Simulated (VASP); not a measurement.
# A VASP study of CoCuAs2 (PBE + U): structure first, properties next, part 2 of 11

What structure does CoCuAs2 take at this level, and what are its properties? The cell is invented: it takes the structure of a Materials Project entry for CoNiAs2 (space group 164 there), with some of its atoms replaced by other elements, volume scaled by an estimate. It may not be a known or stable phase.

VASP 6.6.1, plane waves and PAW; the level of theory is named at each step.

Still holding for the runs below: The magnetic state follows from one typed start and may not be the lowest. The k-mesh is coarse for a metal. A U on the itinerant d states of such a compound is hard to justify; it moves the bands at the Fermi level and favours large moments.

So far, moment of the cell, from the last line of the log (μB): step 2 (rough relaxation of the start cell) -1.30.

### 3. Full relaxation (PBE + U)

Level of this step: PBE, DFT+U (Co d 4.5 eV, Cu d 5 eV), spin-polarised from a ferrimagnetic start; plane waves and PAW (As, Cu, Co); invented cell (VASP).

Properties are meant for the cell that this level of theory prefers, so cell and atoms are relaxed first (ISIF = 3) until forces and stress are small; EDIFFG sets the threshold.

INCAR reads:

```
SYSTEM = CoCuAs2
PREC = Accurate
ENCUT = 400
EDIFF = 1E-06
NELM = 100
ISMEAR = 0
SIGMA = 0.05
LREAL = .FALSE.
ALGO = Normal
GGA = PE
NBANDS = 23
ISPIN = 2
MAGMOM = 0 0 0.6 -2
LDAU = .TRUE.
LDAUTYPE = 2
LDAUL = -1 2 2
LDAUU = 0 5 4.5
LDAUJ = 0 0 0
LDAUPRINT = 1
LASPH = .TRUE.
LMAXMIX = 4
LORBIT = 11
LWAVE = .FALSE.
LCHARG = .FALSE.
KPAR = 2
IBRION = 2
NSW = 60
ISIF = 3
EDIFFG = -0.01
```

POSCAR reads:

```
CoCuAs2
1.0
    3.7509525776      0.0000000000      0.0000000000
   -1.8754762888      3.2484203400      0.0000000000
    0.0000000000      0.0000000000      5.1807730171
As Cu Co
2 1 1
Direct
    0.6666666700      0.3333333300      0.2700427079
    0.3333333300      0.6666666700      0.7299572921
    0.0000000000      0.0000000000      0.0000000000
    0.0000000000      0.0000000000      0.5000000000
```

KPOINTS reads:

```
Automatic mesh
0
Gamma
6 6 4
0 0 0
```

PAW data sets: As, Cu and Co (PBE family, release 64).

Started as:

```sh
$ mpirun -np 2 vasp_std
```

The program printed:

```text
[... set-up lines as in an earlier step ...]
 entering main loop
       N       E                     dE             d eps       ncg     rms          rms(c)
DAV:   1     0.179037916123E+03    0.17904E+03   -0.11153E+04  2216   0.125E+03
DAV:   2    -0.359246835351E+01   -0.18263E+03   -0.17206E+03  2264   0.274E+02
DAV:   3    -0.153604024169E+02   -0.11768E+02   -0.11304E+02  2763   0.868E+01
DAV:   4    -0.156693091692E+02   -0.30891E+00   -0.30841E+00  2488   0.134E+01
DAV:   5    -0.156794406844E+02   -0.10132E-01   -0.10130E-01  3164   0.266E+00    0.122E+01
DAV:   6    -0.186633412813E+02   -0.29839E+01   -0.28776E+01  2418   0.941E+01    0.210E+01
DAV:   7    -0.148811455465E+02    0.37822E+01   -0.11247E+01  2633   0.674E+01    0.375E+00
DAV:   8    -0.149158375585E+02   -0.34692E-01   -0.15733E+00  3030   0.342E+01    0.255E+00
DAV:   9    -0.150002626582E+02   -0.84425E-01   -0.57080E-01  3674   0.177E+01    0.212E+00
DAV:  10    -0.150440772670E+02   -0.43815E-01   -0.16815E-01  3240   0.585E+00    0.163E+00
DAV:  11    -0.150768640997E+02   -0.32787E-01   -0.49376E-02  3427   0.302E+00    0.131E+00
DAV:  12    -0.151365119009E+02   -0.59648E-01   -0.26532E-01  3603   0.713E+00    0.131E+00
DAV:  13    -0.151614534330E+02   -0.24942E-01   -0.61171E-02  3877   0.266E+00    0.131E+00
DAV:  14    -0.151240482386E+02    0.37405E-01   -0.12457E-01  3552   0.336E+00    0.118E+00
DAV:  15    -0.151153104024E+02    0.87378E-02   -0.25898E-02  3595   0.985E-01    0.929E-01
DAV:  16    -0.151049893565E+02    0.10321E-01   -0.10210E-01  3536   0.204E+00    0.508E-01
DAV:  17    -0.151050966648E+02   -0.10731E-03   -0.18089E-02  3414   0.956E-01    0.327E-01
DAV:  18    -0.151052855646E+02   -0.18890E-03   -0.10502E-02  3712   0.979E-01    0.154E-01
DAV:  19    -0.151051489180E+02    0.13665E-03   -0.37322E-03  3760   0.449E-01    0.817E-02
DAV:  20    -0.151048579910E+02    0.29093E-03   -0.71914E-03  3392   0.580E-01    0.340E-02
DAV:  21    -0.151049564629E+02   -0.98472E-04   -0.63967E-04  3412   0.183E-01    0.357E-02
DAV:  22    -0.151049454225E+02    0.11040E-04   -0.77816E-05  3304   0.950E-02    0.250E-02
DAV:  23    -0.151049282082E+02    0.17214E-04   -0.28722E-04  3474   0.118E-01    0.766E-03
DAV:  24    -0.151049305856E+02   -0.23774E-05   -0.11008E-05  2933   0.404E-02    0.252E-03
DAV:  25    -0.151049304666E+02    0.11909E-06   -0.85767E-07  1179   0.106E-02
   1 F= -.15104930E+02 E0= -.15103685E+02  d E =-.151049E+02  mag=    -1.1133
 curvature:   0.00 expect dE= 0.000E+00 dE for cont linesearch  0.000E+00
 trial: gam= 0.00000 g(F)=  0.105E-01 g(S)=  0.437E-01 ort = 0.000E+00 (trialstep = 0.100E+01)
 search vector abs. value=  0.542E-01
 bond charge predicted
       N       E                     dE             d eps       ncg     rms          rms(c)
DAV:   1    -0.153881600891E+02   -0.28323E+00   -0.49373E+00  2786   0.364E+01    0.421E+00
DAV:   2    -0.154382391504E+02   -0.50079E-01   -0.26347E+00  2566   0.376E+01    0.488E+00
DAV:   3    -0.151829947022E+02    0.25524E+00   -0.11042E+00  2714   0.254E+01    0.178E+00
DAV:   4    -0.151556706977E+02    0.27324E-01   -0.18563E-01  2920   0.150E+01    0.979E-01
DAV:   5    -0.151506554312E+02    0.50153E-02   -0.68082E-02  3398   0.608E+00    0.379E-01
DAV:   6    -0.151591193946E+02   -0.84640E-02   -0.28668E-02  3481   0.136E+00    0.371E-01
DAV:   7    -0.151693798275E+02   -0.10260E-01   -0.25934E-02  3609   0.111E+00    0.473E-01
DAV:   8    -0.151506859004E+02    0.18694E-01   -0.11059E-01  3352   0.242E+00    0.407E-01
DAV:   9    -0.151415332386E+02    0.91527E-02   -0.94286E-02  3632   0.226E+00    0.200E-01
DAV:  10    -0.151427923460E+02   -0.12591E-02   -0.81764E-03  3427   0.973E-01    0.101E-01
DAV:  11    -0.151432906849E+02   -0.49834E-03   -0.23982E-03  3522   0.392E-01    0.798E-02
DAV:  12    -0.151433952181E+02   -0.10453E-03   -0.43142E-04  3532   0.251E-01    0.664E-02
DAV:  13    -0.151434909257E+02   -0.95708E-04   -0.67940E-04  3509   0.327E-01    0.516E-02
DAV:  14    -0.151434145154E+02    0.76410E-04   -0.57721E-04  3577   0.194E-01    0.179E-02
DAV:  15    -0.151434008822E+02    0.13633E-04   -0.26192E-04  3603   0.134E-01    0.192E-02
DAV:  16    -0.151434052539E+02   -0.43717E-05   -0.13673E-05  3168   0.807E-02    0.882E-03
DAV:  17    -0.151434056504E+02   -0.39651E-06   -0.16707E-06  1398   0.288E-02
   2 F= -.15143406E+02 E0= -.15141492E+02  d E =-.384752E-01  mag=    -1.0228
[... from here on, the cycles between the ionic steps are left out ...]
   3 F= -.15149166E+02 E0= -.15147973E+02  d E =-.442359E-01  mag=    -1.0284
   4 F= -.15150640E+02 E0= -.15149384E+02  d E =-.457098E-01  mag=    -1.0014
   5 F= -.15166629E+02 E0= -.15165442E+02  d E =-.159884E-01  mag=    -1.0116
   6 F= -.15170113E+02 E0= -.15168868E+02  d E =-.194731E-01  mag=    -1.0721
   7 F= -.15171573E+02 E0= -.15170297E+02  d E =-.145986E-02  mag=    -1.0185
   8 F= -.15171916E+02 E0= -.15170771E+02  d E =-.180221E-02  mag=    -1.0168
   9 F= -.15172301E+02 E0= -.15171051E+02  d E =-.385257E-03  mag=    -1.0019
  10 F= -.15172709E+02 E0= -.15171430E+02  d E =-.793404E-03  mag=    -0.9950
  11 F= -.15172328E+02 E0= -.15171160E+02  d E =-.412540E-03  mag=    -0.9849
  12 F= -.15172765E+02 E0= -.15171496E+02  d E =-.849482E-03  mag=    -0.9920
  13 F= -.15173033E+02 E0= -.15171800E+02  d E =-.267619E-03  mag=    -0.9938
  14 F= -.15173290E+02 E0= -.15172108E+02  d E =-.525319E-03  mag=    -0.9971
  15 F= -.15173246E+02 E0= -.15172144E+02  d E =-.480954E-03  mag=    -1.0069
  16 F= -.15173364E+02 E0= -.15172223E+02  d E =-.599151E-03  mag=    -1.0011
  17 F= -.15173397E+02 E0= -.15172257E+02  d E =-.331858E-04  mag=    -1.0002
  18 F= -.15173481E+02 E0= -.15172345E+02  d E =-.116447E-03  mag=    -0.9963
 curvature:  -1.07 expect dE=-0.748E-04 dE for cont linesearch -0.500E-04
 ZBRENT: increasing intervall
 opt :   3.6943  next Energy=   -15.173581 (dE=-0.217E-03)
 bond charge predicted
       N       E                     dE             d eps       ncg     rms          rms(c)
DAV:   1    -0.151736005741E+02   -0.12089E-03   -0.84937E-03  2324   0.715E-01    0.927E-02
DAV:   2    -0.151737060764E+02   -0.10550E-03   -0.18754E-03  2948   0.908E-01    0.114E-01
DAV:   3    -0.151735830885E+02    0.12299E-03   -0.74987E-04  2927   0.606E-01    0.513E-02
DAV:   4    -0.151735680444E+02    0.15044E-04   -0.92454E-05  3006   0.352E-01    0.247E-02
DAV:   5    -0.151735789092E+02   -0.10865E-04   -0.52451E-05  3731   0.934E-02    0.214E-02
DAV:   6    -0.151735907376E+02   -0.11828E-04   -0.31455E-05  3240   0.639E-02    0.203E-02
DAV:   7    -0.151735693960E+02    0.21342E-04   -0.89200E-05  2891   0.107E-01    0.161E-02
DAV:   8    -0.151735416698E+02    0.27726E-04   -0.42664E-04  3380   0.219E-01    0.119E-02
DAV:   9    -0.151735407624E+02    0.90740E-06   -0.12584E-04  3742   0.957E-02    0.635E-03
DAV:  10    -0.151735413487E+02   -0.58629E-06   -0.14098E-05  2507   0.261E-02    0.227E-03
DAV:  11    -0.151735406702E+02    0.67853E-06   -0.94717E-06  1621   0.332E-02
  19 F= -.15173541E+02 E0= -.15172444E+02  d E =-.176458E-03  mag=    -1.0014
 curvature:  -2.16 expect dE=-0.422E-05 dE for cont linesearch -0.624E-07
 trial: gam=-0.01251 g(F)=  0.440E-07 g(S)=  0.191E-05 ort = 0.166E-05 (trialstep = 0.103E+01)
 search vector abs. value=  0.193E-05
 reached required accuracy - stopping structural energy minimisation
```

Elapsed: 7 min, on 2 MPI ranks of Intel Xeon 6975P-C (Granite Rapids), shared host; peak memory 0.38 GiB; 9.7 min of CPU time.

From OUTCAR (step 3):

```text
  LATTYP: Found a hexagonal cell.
 ALAT       =     3.7509525776
 C/A-ratio  =     1.3811886207

The static configuration has the point symmetry D_3d.

 Found     24 irreducible k-points:

   k-points           NKPTS =     24   k-points in BZ     NKDIM =     24   number of bands    NBANDS=     23

   dimension x,y,z NGX =    24 NGY =   24 NGZ =   36
   dimension x,y,z NGXF=    48 NGYF=   48 NGZF=   72

   ENCUT  =  400.0 eV  29.40 Ry    5.42 a.u.   6.12  6.12  8.45*2*pi/ulx,y,z

   NELECT =      30.0000    total number of electrons

atom =   3  type =  2  l = 2

 onsite density matrix

spin component  1

  0.9342  0.0000 -0.0000 -0.0091  0.0000
  0.0000  0.9498 -0.0000  0.0000 -0.0091
 -0.0000 -0.0000  0.9085  0.0000  0.0000
 -0.0091  0.0000  0.0000  0.9498  0.0000
  0.0000 -0.0091  0.0000  0.0000  0.9342

spin component  2

  0.9393  0.0000 -0.0000 -0.0095  0.0000
  0.0000  0.9376 -0.0000  0.0000 -0.0095
 -0.0000 -0.0000  0.9421  0.0000  0.0000
 -0.0095  0.0000  0.0000  0.9376  0.0000
  0.0000 -0.0095  0.0000  0.0000  0.9393

 occupancies and eigenvectors

  o =  0.9085  v = -0.0000  0.0000 -1.0000  0.0000  0.0000  0.0000  0.0000  0.0000  0.0000  0.0000      0.0000  0.0000  0.0000  0.0000  0.0000  0.0000  0.0000  0.0000  0.0000  0.0000
  o =  0.9289  v =  0.0000  0.0000  0.0000  0.0000  0.0000 -0.6750  0.0000 -0.0000 -0.7379  0.0000      0.0000  0.0000  0.0000  0.0000  0.0000  0.0000  0.0000  0.0000  0.0000  0.0000
  o =  0.9289  v =  0.0000  0.0000  0.0000  0.0000  0.0000  0.0000 -0.7379  0.0000 -0.0000 -0.6750      0.0000  0.0000  0.0000  0.0000  0.0000  0.0000  0.0000  0.0000  0.0000  0.0000
  o =  0.9300  v = -0.9091 -0.0000 -0.0000 -0.4166 -0.0000  0.0000  0.0000  0.0000  0.0000  0.0000      0.0000  0.0000  0.0000  0.0000  0.0000  0.0000  0.0000  0.0000  0.0000  0.0000
  o =  0.9300  v = -0.0000  0.4166  0.0000 -0.0000  0.9091  0.0000  0.0000  0.0000  0.0000  0.0000      0.0000  0.0000  0.0000  0.0000  0.0000  0.0000  0.0000  0.0000  0.0000  0.0000
  o =  0.9421  v =  0.0000  0.0000  0.0000  0.0000  0.0000  0.0000 -0.0000 -1.0000  0.0000  0.0000      0.0000  0.0000  0.0000  0.0000  0.0000  0.0000  0.0000  0.0000  0.0000  0.0000
  o =  0.9479  v =  0.0000  0.0000  0.0000  0.0000  0.0000 -0.7379 -0.0000  0.0000  0.6750 -0.0000      0.0000  0.0000  0.0000  0.0000  0.0000  0.0000  0.0000  0.0000  0.0000  0.0000
  o =  0.9479  v =  0.0000  0.0000  0.0000  0.0000  0.0000  0.0000  0.6750 -0.0000  0.0000 -0.7379      0.0000  0.0000  0.0000  0.0000  0.0000  0.0000  0.0000  0.0000  0.0000  0.0000
  o =  0.9540  v = -0.4166  0.0000 -0.0000  0.9091 -0.0000  0.0000  0.0000  0.0000  0.0000  0.0000      0.0000  0.0000  0.0000  0.0000  0.0000  0.0000  0.0000  0.0000  0.0000  0.0000
  o =  0.9540  v = -0.0000 -0.9091  0.0000  0.0000  0.4166  0.0000  0.0000  0.0000  0.0000  0.0000      0.0000  0.0000  0.0000  0.0000  0.0000  0.0000  0.0000  0.0000  0.0000  0.0000

atom =   4  type =  3  l = 2

 onsite density matrix

spin component  1

  0.7008 -0.0000 -0.0000  0.2554  0.0000
 -0.0000  0.5905  0.0000 -0.0000  0.2554
 -0.0000  0.0000  0.5389  0.0000  0.0000
  0.2554 -0.0000  0.0000  0.5905 -0.0000
  0.0000  0.2554  0.0000 -0.0000  0.7008

spin component  2

  0.8701 -0.0000 -0.0000  0.0434  0.0000
 -0.0000  0.8888  0.0000  0.0000  0.0434
 -0.0000  0.0000  0.9133 -0.0000  0.0000
  0.0434  0.0000 -0.0000  0.8888  0.0000
  0.0000  0.0434  0.0000  0.0000  0.8701

 occupancies and eigenvectors

  o =  0.3844  v =  0.6281  0.0000  0.0000 -0.7781 -0.0000  0.0000  0.0000  0.0000  0.0000  0.0000      0.0000  0.0000  0.0000  0.0000  0.0000  0.0000  0.0000  0.0000  0.0000  0.0000
  o =  0.3844  v =  0.0000 -0.7781 -0.0000  0.0000  0.6281  0.0000  0.0000  0.0000  0.0000  0.0000      0.0000  0.0000  0.0000  0.0000  0.0000  0.0000  0.0000  0.0000  0.0000  0.0000
  o =  0.5389  v =  0.0000 -0.0000  1.0000  0.0000 -0.0000  0.0000  0.0000  0.0000  0.0000  0.0000      0.0000  0.0000  0.0000  0.0000  0.0000  0.0000  0.0000  0.0000  0.0000  0.0000
  o =  0.8351  v =  0.0000  0.0000  0.0000  0.0000  0.0000 -0.7778 -0.0000 -0.0000  0.6286  0.0000      0.0000  0.0000  0.0000  0.0000  0.0000  0.0000  0.0000  0.0000  0.0000  0.0000
  o =  0.8351  v =  0.0000  0.0000  0.0000  0.0000  0.0000  0.0000  0.6286  0.0000  0.0000 -0.7778      0.0000  0.0000  0.0000  0.0000  0.0000  0.0000  0.0000  0.0000  0.0000  0.0000
  o =  0.9069  v = -0.7781  0.0000  0.0000 -0.6281 -0.0000  0.0000  0.0000  0.0000  0.0000  0.0000      0.0000  0.0000  0.0000  0.0000  0.0000  0.0000  0.0000  0.0000  0.0000  0.0000
  o =  0.9069  v =  0.0000 -0.6281 -0.0000  0.0000 -0.7781  0.0000  0.0000  0.0000  0.0000  0.0000      0.0000  0.0000  0.0000  0.0000  0.0000  0.0000  0.0000  0.0000  0.0000  0.0000
  o =  0.9133  v =  0.0000  0.0000  0.0000  0.0000  0.0000  0.0000  0.0000 -1.0000  0.0000  0.0000      0.0000  0.0000  0.0000  0.0000  0.0000  0.0000  0.0000  0.0000  0.0000  0.0000
  o =  0.9238  v =  0.0000  0.0000  0.0000  0.0000  0.0000  0.6286 -0.0000 -0.0000  0.7778  0.0000      0.0000  0.0000  0.0000  0.0000  0.0000  0.0000  0.0000  0.0000  0.0000  0.0000
  o =  0.9238  v =  0.0000  0.0000  0.0000  0.0000  0.0000  0.0000 -0.7778 -0.0000 -0.0000 -0.6286      0.0000  0.0000  0.0000  0.0000  0.0000  0.0000  0.0000  0.0000  0.0000  0.0000

 E-fermi :   6.8352

 spin component 1
 k-point     1 :       0.0000    0.0000    0.0000
  band No.  band energies     occupation
    ...
      8       2.7289      1.00000
      9       3.9335      1.00000
     10       3.9335      1.00000
     11       5.6316      1.00000
     12       5.6316      1.00000
     13       7.2370      0.00000
     14       7.2370      0.00000
     15       7.4802      0.00000
     16       8.9069      0.00000
     17      10.0473      0.00000
    ...

 k-point     2 :       0.1667    0.0000    0.0000
  band No.  band energies     occupation
    ...
     10       3.9737      1.00000
     11       5.3712      1.00000
     12       5.5010      1.00000
     13       5.6261      1.00000
     14       6.6907      0.99998
     15       7.4253      0.00000
     16       8.9627      0.00000
     17       9.4567      0.00000
     18      10.4147      0.00000
     19      11.9636      0.00000
    ...

 k-point     3 :       0.3333    0.0000    0.0000
  band No.  band energies     occupation
    ...
     11       4.2423      1.00000
     12       4.9104      1.00000
     13       5.0731      1.00000
     14       6.0731      1.00000
     15       6.7787      0.94506
     16       7.6707      0.00000
     17       9.2857      0.00000
     18      10.8163      0.00000
     19      11.3430      0.00000
     20      12.9056      0.00000
    ...

 k-point     4 :       0.5000    0.0000    0.0000
  band No.  band energies     occupation
    ...
     11       4.1395      1.00000
     12       4.2953      1.00000
     13       4.7575      1.00000
     14       5.6144      1.00000
     15       5.9306      1.00000
     16       7.2782      0.00000
     17       9.1051      0.00000
     18      10.9454      0.00000
     19      11.0982      0.00000
     20      12.3679      0.00000
    ...

  Total       -0.0022301     -0.0022301      0.0121817      0.0000000      0.0000000      0.0000000
  in kB       -0.0577928     -0.0577928      0.3156899      0.0000000      0.0000000      0.0000000
  external PRESSURE =       0.0667014 kB  Pullay stress =       0.0000000 kB

  energy-cutoff  :      400.00
  volume of cell :       61.82
      direct lattice vectors                 reciprocal lattice vectors
     3.777851011  0.000000000  0.000000000     0.264700751  0.152825044  0.000000000
    -1.888925506  3.271715069  0.000000000    -0.000000000  0.305650088  0.000000000
    -0.000000000 -0.000000000  5.001936443    -0.000000000 -0.000000000  0.199922572

 POSITION                                       TOTAL-FORCE (eV/Angst)
 -----------------------------------------------------------------------------------
      1.88893      1.09057      1.43271        -0.000000     -0.000000      0.000675
     -0.00000      2.18114      3.56923         0.000000      0.000000     -0.000675
      3.77785      0.00000      0.00000        -0.000000      0.000000      0.000000
      1.88893      3.27172      2.50097        -0.000000      0.000000      0.000000
 -----------------------------------------------------------------------------------
    total drift:                                0.000000     -0.000000     -0.000000

  FREE ENERGIE OF THE ION-ELECTRON SYSTEM (eV)
  ---------------------------------------------------
  free  energy   TOTEN  =       -15.1735406702 eV

  energy  without entropy=      -15.1713476352  energy(sigma->0) =      -15.17244415

 total charge
# of ion       s       p       d       tot
------------------------------------------
    1        1.250   1.415   0.059   2.723
    2        1.250   1.415   0.059   2.723
    3        0.389   0.339   9.350  10.079
    4        0.431   0.513   7.519   8.463
--------------------------------------------------
tot          3.319   3.682  16.987  23.988

 magnetization (x)
# of ion       s       p       d       tot
------------------------------------------
    1       -0.008   0.091   0.002   0.085
    2       -0.008   0.091   0.002   0.085
    3        0.002   0.022  -0.019   0.004
    4       -0.006  -0.011  -1.310  -1.327
--------------------------------------------------
tot         -0.019   0.193  -1.326  -1.152

[... 2 parts as in an earlier step ...]

[... 11 further parts left out ...]
```

CONTCAR:

```
CoCuAs2
   1.00000000000000
     3.7778510110634622    0.0000000000000000    0.0000000000000000
    -1.8889255055317311    3.2717150692197898    0.0000000000000000
    -0.0000000000000000   -0.0000000000000000    5.0019364429753290
  As              Cu              Co
     2     1     1
Direct
     0.6666666699999979    0.3333333300000021    0.2864302301184318
     0.3333333300000021    0.6666666699999979    0.7135697698815683
     1.0000000000000000    0.0000000000000000    0.0000000000000000
     1.0000000000000000    1.0000000000000000    0.5000000000000000
```

The steps of the relaxation:

```tsv
step	energy less that of the first step (eV)	largest force (eV/Å)	pressure (GPa)	volume (Å³)
1	0.0000	0.3304	-1.65	63.13
2	-0.0385	0.3482	0.05	61.64
3	-0.0442	0.3020	2.13	60.40
4	-0.0457	0.3346	1.30	60.81
5	-0.0617	0.1811	0.50	61.49
6	-0.0652	0.0451	0.13	62.06
7	-0.0666	0.0607	-0.36	62.20
8	-0.0670	0.0505	-0.81	62.28
9	-0.0674	0.0510	-0.55	62.22
10	-0.0678	0.0419	-0.47	62.11
11	-0.0674	0.0211	-0.26	61.88
12	-0.0678	0.0366	-0.40	62.05
13	-0.0681	0.0354	-0.30	61.98
14	-0.0684	0.0331	-0.14	61.88
15	-0.0683	0.0275	0.22	61.67
16	-0.0684	0.0307	0.02	61.79
17	-0.0685	0.0281	0.05	61.79
18	-0.0686	0.0206	0.07	61.80
19	-0.0686	0.0007	0.01	61.82
```

```tsv
conventional cell, symmetrised	before	after	change
a (Å)	3.751	3.778	+0.7 %
b (Å)	3.751	3.778	+0.7 %
c (Å)	5.181	5.002	-3.5 %
volume (Å³/atom)	15.78	15.46	-2.1 %
```

The atoms that moved most (Å, as changes of fractional coordinates times the final cell):

```tsv
atom	dx	dy	dz	length
As2	0.000	0.000	-0.082	0.082
As1	0.000	0.000	0.082	0.082
```

Final coordinates:

```xyz
4
Lattice="3.7779 0.0000 0.0000 -1.8889 3.2717 0.0000 0.0000 0.0000 5.0019" Properties=species:S:1:pos:R:3 pbc="T T T"
As    1.8889    1.0906    1.4327
As    0.0000    2.1811    3.5692
Cu    0.0000    0.0000    0.0000
Co    0.0000    0.0000    2.5010
```

This step gave:

| Quantity | Value |
| --- | --- |
| irreducible k-points | 24 |
| free energy (TOTEN) | -15.17 eV |
| energy at zero smearing | -15.17 eV |
| Fermi energy | 6.835 eV |
| pressure | 0.006670 GPa |
| moment of the cell, from the last line of the log | -1.001 μB |
| SCF cycles over all ionic steps | 327 |

Spin moment in the PAW sphere by atom:

```tsv
atom	spin moment in the PAW sphere (μB)
As1	0.09
As2	0.09
Cu3	0.00
Co4	-1.33
```

It ends with a largest force of 0.001 eV/Å and a pressure of 0.01 GPa.

(Part 2 of 11 ends here.)

[Lines on the potential files, build, host, timing and source positions are cut from VASP's logs without a mark.]

[Logs are printed without paths, hosts, clocks, repeated set-up lines and the standing remarks that a program may print on its own settings, such as how far it seeks lower states.]

[Hosts, paths, dates, database ids (printed as entryN), source tags and the programs' standing remarks are cut or masked in the printed files.]

[A measured line is paired with the nearest computed mode of its activity, which favours agreement.]

[In band tables of VASP the shares of atoms and orbitals are scaled to a sum of 1 inside the atoms' spheres.]
